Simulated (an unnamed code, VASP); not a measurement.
## TePtSe: VASP beside the unnamed code

Wanted: the spread between two codes on one cell, functional and k mesh. Of the first pair: The structure shown is the start of the unnamed-code relaxation below; VASP solves that cell, so the two are compared at the walk's first step.

Program: the unnamed code. Level of theory: plane waves, with VASP 6.6.1 beside it; RPBE. Results are calculated unless marked as measured.

## (1) The starting structure

The cell holds 3 atoms: 1 Pt, 1 Te and 1 Se. Its edges and angles: a = 3.825 Å, b = 3.825 Å, c = 28.981 Å, α = 90.0°, β = 90.0°, γ = 120.0°. Vacuum lies along c. The height across the vacuum is the one that the program set for its solve, not the one typed.

## (2) the unnamed code: relaxation, RPBE

The unnamed code runs on its default PAW (the set named soft_2) files.

The two programs are compared at the cell with which this relaxation starts, whose forces are those of its first step.

The input, input.yaml:

```yaml
crystal:
  lattice:
    - [3.8245744113, -2.9e-09, 0.0]
    - [-1.9122872032, 3.3121786003, 0.0]
    - [0.0, 0.0, 18.51915103]
  atoms:
    - { symbol: Pt, position: [0.3333333333, 0.6666666667, 0.50552657] }
    - { symbol: Te, position: [0.6666666667, 0.3333333333, 0.43006232] }
    - { symbol: Se, position: [0.0, 0.0, 0.56993768] }
  periodic: [true, true, false]
kpoints:
  mp_grid: { grid: [7, 7, 1] }
scf:
  occupations: { method: fermi_dirac, width: 0.05 }
hamiltonian:
  xc: rpbe
output:
  forces: true
  stress: true
relax:
  f_tol: 0.02
  max_steps: 50
  cell: {}
```

Run with:

```bash
> dft run input.yaml --threads 1 --pin off --max-ram 4096MiB --backend cpu --events-out ev --progress --plain --runs-dir out
```

Numbers of over 12 decimals in the logs are rounded to 6 here.

What it wrote:

```text
Warning: crystal.periodic: the lattice vector that does not repeat stood 0.000° off the slab's normal, 18.519 Å along it as the deck builds it. The run solves the slab on a vector along the normal, 28.981 Å long, with every atom where it was (on the deck's vector they left 15.93 Å outside them, and the widest stretch free of ions among them is 1.40 Å). A fractional position that the run reports is one of the run's ce [...]
crystal.periodic: the lattice vector that does not repeat stood 0.000° off the slab's normal, 18.519 Å along it as the deck builds it. The run solves the slab on a vector along the normal, 28.981 Å long, with every atom where it was (on the deck's vector they left 15.93 Å outside them, and the widest stretch free of ions among them is 1.40 Å). A fractional position that the run reports is one of the run's cell, which [...]
Engine: dft, aarch64-unknown-linux-gnu
Pseudopotentials: kind: paw
Pseudopotential: Pt, paw, valence charge 18, recommended cutoff 420 eV (normal), Pt.paw
Pseudopotential: Te, paw, valence charge 16, recommended cutoff 420 eV (normal), Te.paw
Pseudopotential: Se, paw, valence charge 16, recommended cutoff 420 eV (normal), Se.paw
Functional definition: RPBE
  parameter kappa = 0.804
  parameter beta = 0.066725
  exchange = rpbe_x(kappa = kappa, mu = beta*pi^2/3)
  correlation = pbe_c(beta = beta)
Crystal: 3 atoms, lattice volume = 367.119 Å³
Basis set: ecut = 420 eV, 7153 PW (Γ), exchange–correlation on 54×54×400 points (8 copies of the dense FFT grid, shifted against one another)
Bands: 30, of which v1, the nominal top of the filled ones, is band 25 counted from 1 (24 counted from 0)
Symmetry: 6 space group operations
Space group: P3m1 (ITA 156), of the structure as read, at distance tolerance 7.2e-5 Å
k-points: 8 of 49 (time reversal used)
Non-local potential: Pt, projectors of the file, l = 0: 3, l = 1: 2, l = 2: 2, l = 3: 1
Non-local potential: Te, projectors of the file, l = 0: 2, l = 1: 2, l = 2: 2, l = 3: 2
Non-local potential: Se, projectors of the file, l = 0: 2, l = 1: 2, l = 2: 3, l = 3: 1
PAW form: soft (Blöchl's): semilocal exchange-correlation on the pseudo side does not see the compensation charge
PAW frozen core: Pt, regenerated for the run's functional, and the local potential with it (the file was generated under x = pbe(κ = 0.804, μ = 0.219515), c = pbe(β = 0.066725))
PAW frozen core: Te, regenerated for the run's functional, and the local potential with it (the file was generated under x = pbe(κ = 0.804, μ = 0.219515), c = pbe(β = 0.066725))
PAW frozen core: Se, regenerated for the run's functional, and the local potential with it (the file was generated under x = pbe(κ = 0.804, μ = 0.219515), c = pbe(β = 0.066725))
PAW one-centre angular grid: Pt, 590 points (default); XC on 64 Gauss nodes
[...]
SCF iter   7: F=—  HF=-25001.898537 eV  |F-HF|=—  |Δ(HF+E_count)|=   8.49e-6  Δρ=1.33e-5  dr2=5.54e-7  ethr=4.89e-8  ⟨swp⟩=2.8  Hψ=359  notcnv=0
SCF iter   8: F=-25001.898538 eV  HF=-25001.898538 eV  |F-HF|=3.18e-8  |Δ(HF+E_count)|=   7.64e-7  Δρ=3.26e-6  dr2=5.81e-8  ethr=6.00e-10  ⟨swp⟩=7.1  Hψ=1073  notcnv=0
SCF 3 converged in 8 iterations: F = -25001.898538 eV  dr2 = 5.81e-8
relax step   3: F+E_penalty+E_count = -25001.89853802 eV  Δ(F+E_penalty+E_count) = -1.217e-1 eV  max|allowed force component| = 2.258e-1 eV/Å  Δτ_max = 0.1210 Å  P = -0.215 N/m  Ω = 385.491 Å³  energy of the carried Pulay correction = -8.054e-4 eV  fix = [c, alpha, beta]  reactions: c -0.000 N/m  (8 SCF iters, dr2 threshold 3.00e-7 eV, accepted)
[...]
relax step   4: F+E_penalty+E_count = -25001.90157313 eV  Δ(F+E_penalty+E_count) = -3.035e-3 eV  max|allowed force component| = 4.668e-2 eV/Å  Δτ_max = 0.0220 Å  P = +0.045 N/m  Ω = 386.860 Å³  energy of the carried Pulay correction = -8.638e-4 eV  fix = [c, alpha, beta]  reactions: c +0.000 N/m  (6 SCF iters, dr2 threshold 3.00e-7 eV, accepted)
[...]
relax step   5: F+E_penalty+E_count = -25001.90168583 eV  Δ(F+E_penalty+E_count) = -1.127e-4 eV  max|allowed force component| = 1.306e-2 eV/Å  Δτ_max = 0.0023 Å  P = +0.010 N/m  Ω = 386.897 Å³  energy of the carried Pulay correction = -8.654e-4 eV  fix = [c, alpha, beta]  reactions: c +0.000 N/m  (5 SCF iters, dr2 threshold 1.36e-7 eV, accepted)
[...]
relax step   6: F+E_penalty+E_count = -25001.90243544 eV  Δ(F+E_penalty+E_count) = -7.496e-4 eV  max|allowed force component| = 1.302e-2 eV/Å  Δτ_max = 0.0000 Å  P = +0.005 N/m  Ω = 386.897 Å³  fix = [c, alpha, beta]  reactions: c +0.000 N/m  stress off target by 5.23e-3 N/m on what of the cell is left free  SCF on the basis re-selected at this cell (its energy is not comparable with the rows above)  (10 SCF iters)
basis re-selected at this cell: Δ(F+E_penalty+E_count) = -7.496e-4 eV, ΔP = -0.005 N/m vs the last step (what re-selecting the basis moved, of the pressure what is left beyond the Pulay correction that the steps carried, after the strain that the cell walked since its last selection, with what the two solves' SCF thresholds leave and, on support functions, any second-order correction that the steps lacked; it is no m [...]
SCF converged after 10 iterations
Free energy (F): -25001.902435 eV
Harris-Foulkes:  -25001.902435 eV  (|F-HF|=3.13e-10)
Internal energy: -25001.902431 eV  (E = F + TS)
E sigma→0 (E₀):  -25001.902433 eV
Entropy (-TS):   -0.000005 eV (-0.002 meV/atom)
Fermi energy:    -4.654879 eV
--- Per-component energies (eV) ---
  E_band       = -1713.826224
  E_kinetic    = 933.815472
  E_local      = -105383.873321  (includes V_loc(G=0)·N_el)
  E_nonlocal   = -709.526744
  E_hartree    = 52198.461041
  E_xc         = -489.848951
  E_vxc        = -503.359192  (∫ρ·V_xc dr)
  E_paw        = -16056.349552  (= ΣΔE_a)
  E_vpaw       = -447.803636  (= ΣTr[D̂ρ^β])
  E_aug_tail   = -0.000576  (compensation charges beyond the density's cutoff)
  E_ewald      = 44505.771105
  E_core_change = -0.350905  (= ΣΔE_core)
  E_smearing   = -0.000005  (= −TS)
  E_closure    = 0.000000  (closes the sum)
  Σ components = -25001.902435   (vs F -25001.902435, Δ=0.00e0)
--- Forces (eV/Å), atoms counted from 1 ---
  atom   1  Pt     0.00000000    -0.00000000    -0.01301982
  atom   2  Te    -0.00000000     0.00000000     0.00230062
  atom   3  Se     0.00000000    -0.00000000     0.01071916
  max |Σ_I F_I| component: 3.67e-8 eV/Å
--- 2D stress c σ (N/m, compression-positive) ---
        0.005235      -0.000000      -0.000000
       -0.000000       0.005235      -0.000000
       -0.000000      -0.000000       0.000000
  P = ½ c Tr σ = 0.0052 N/m
--- Relaxed structure (5 steps of the walk, 5 accepted, 1 SCFs on fresh bases) ---
  F+E_penalty+E_count = -25001.90243544 eV   max|allowed force component| = 1.302e-2 eV/Å   (the final SCF, on the basis selected at the relaxed cell)
  cell:  # Å, volume = 386.8972 Å³
    - [3.926248, -2.9406588901915025e-9, 0]
    - [-1.963124, 3.400230, 0]
    - [0, 0, 28.980746]
  atoms:
    - { symbol: Pt, position: [0.333333, 0.666667, 0.321990] }
    - { symbol: Te, position: [0.666667, 0.333333, 0.273525] }
    - { symbol: Se, position: [3.7897208142551405e-19, 1.894860405161072e-18, 0.366540] }
```

The job ended after 42 s (1 thread of Arm Neoverse V2, shared host; peak memory 0.52 GiB).

In the SCF lines HF is the Harris–Foulkes energy and dr2 the Hartree energy of the density residual, in eV; the loop may stop once dr2 is under the threshold and the program's other checks hold. Hψ counts applications of the Hamiltonian.

## (3) VASP: single point, RPBE, start cell, pair 1

The same cell, functional, mesh and smearing now go to VASP, with its own data sets.

Lines of VASP's logs that name or quote its potential files are left out.

The input, INCAR:

```
SYSTEM = TePtSe
PREC = Accurate
ENCUT = 400
EDIFF = 1E-06
NELM = 120
ISMEAR = -1
SIGMA = 0.05
LREAL = .FALSE.
ALGO = Normal
GGA = RP
NBANDS = 17
LASPH = .TRUE.
LORBIT = 11
LWAVE = .FALSE.
LCHARG = .FALSE.
ISIF = 2
LDIPOL = .TRUE.
IDIPOL = 3
DIPOL = 0.5 0.5 0.321
LVHAR = .TRUE.
GGA_COMPAT = .FALSE.
EFERMI = MIDGAP
NELMDL = -8
```

The input, POSCAR:

```
TePtSe
1.0
    3.8245740000      0.0000000000      0.0000000000
   -1.9122870000      3.3121790000      0.0000000000
    0.0000000000      0.0000000000     28.9807460000
Pt Te Se
1 1 1
Direct
    0.3333332830      0.6666665660      0.3230394069
    0.6666667170      0.3333334340      0.2748165627
    0.0000000000      0.0000000000      0.3641991134
```

The input, KPOINTS:

```
Automatic mesh
0
Gamma
7 7 1
0 0 0
```

PAW data sets: Pt, Te and Se (PBE family, release 64).

Run with:

```bash
> mpirun -np 1 vasp_std
```

What it wrote:

```text
[banner, memory and clock lines left out]
running    1 mpi-ranks, on    1 nodes
 distrk:  each k-point on    1 cores,    1 groups
 distr:  one band on    1 cores,    1 groups

 POSCAR found type information on POSCAR PtTeSe
 POSCAR found :  3 types and       3 ions
|                                                                             |
|               ----> ADVICE to this user running VASP <----                  |
|                                                                             |
|     You enforced a specific xc type in the INCAR file but a different       |
|     [... a line on the potential file left out ...]
|     I HOPE YOU KNOW WHAT YOU ARE DOING!                                     |
|                                                                             |

 LDA part: xc-table for (Slater+PW92), standard interpolation
 POSCAR, INCAR and KPOINTS ok, starting setup
 FFT: planning ... GRIDC
 FFT: planning ... GRID_SOFT
 FFT: planning ... GRID
 WAVECAR not read
 entering main loop
       N       E                     dE             d eps       ncg     rms          rms(c)
DAV:   1     0.157250308278E+03    0.15725E+03   -0.58458E+03   272   0.727E+02
DAV:   2     0.474227240451E+01   -0.15251E+03   -0.14528E+03   435   0.145E+02
DAV:   3    -0.127873027858E+02   -0.17530E+02   -0.17418E+02   349   0.622E+01
DAV:   4    -0.130806690556E+02   -0.29337E+00   -0.29299E+00   356   0.951E+00
DAV:   5    -0.130857290930E+02   -0.50600E-02   -0.50598E-02   412   0.117E+00
DAV:   6    -0.130857871929E+02   -0.58100E-04   -0.58100E-04   389   0.109E-01
DAV:   7    -0.130857882938E+02   -0.11008E-05   -0.11009E-05   413   0.136E-02
DAV:   8    -0.130857883058E+02   -0.12040E-07   -0.12023E-07   293   0.145E-03    0.130E+01
DAV:   9    -0.125647378728E+02    0.52105E+00   -0.35730E+00   369   0.168E+01    0.801E+00
DAV:  10    -0.125037152666E+02    0.61023E-01   -0.10817E+00   337   0.954E+00    0.306E+00
DAV:  11    -0.124486204945E+02    0.55095E-01   -0.12510E-01   357   0.356E+00    0.630E-01
DAV:  12    -0.124464756524E+02    0.21448E-02   -0.33242E-02   348   0.134E+00    0.234E-01
DAV:  13    -0.124466209879E+02   -0.14534E-03   -0.18165E-03   355   0.285E-01    0.198E-01
DAV:  14    -0.124467012385E+02   -0.80251E-04   -0.60788E-04   346   0.129E-01    0.601E-02
DAV:  15    -0.124467378455E+02   -0.36607E-04   -0.50787E-05   356   0.415E-02    0.284E-02
DAV:  16    -0.124467670117E+02   -0.29166E-04   -0.13416E-05   326   0.224E-02    0.179E-02
DAV:  17    -0.124468141481E+02   -0.47136E-04   -0.14696E-05   321   0.211E-02    0.743E-03
DAV:  18    -0.124468581023E+02   -0.43954E-04   -0.70270E-06   315   0.986E-03    0.377E-03
DAV:  19    -0.124468745068E+02   -0.16404E-04   -0.18227E-06   293   0.423E-03    0.497E-03
DAV:  20    -0.124468874178E+02   -0.12911E-04   -0.18130E-06   264   0.556E-03    0.224E-03
DAV:  21    -0.124468895747E+02   -0.21569E-05   -0.14905E-07   302   0.254E-03    0.783E-04
DAV:  22    -0.124468919911E+02   -0.24164E-05   -0.14642E-07   254   0.139E-03    0.101E-03
DAV:  23    -0.124468936428E+02   -0.16517E-05   -0.78944E-08   267   0.992E-04    0.255E-04
DAV:  24    -0.124468943853E+02   -0.74246E-06   -0.12005E-08   300   0.392E-04
   1 F= -.12446894E+02 E0= -.12446890E+02  d E =-.878972E-05
```

(Continued in part 2 of 2.)

[Lines on the potential files, build, host, timing and source positions are cut from VASP's logs without a mark.]

[Logs are printed without paths, hosts, clocks, repeated set-up lines and the standing remarks that a program may print on its own settings, such as how far it seeks lower states.]

[Hosts, paths, dates, database ids (printed as entryN), source tags and the programs' standing remarks are cut or masked in the printed files.]

[VASP runs that did not converge can be left out without a line of their own.]
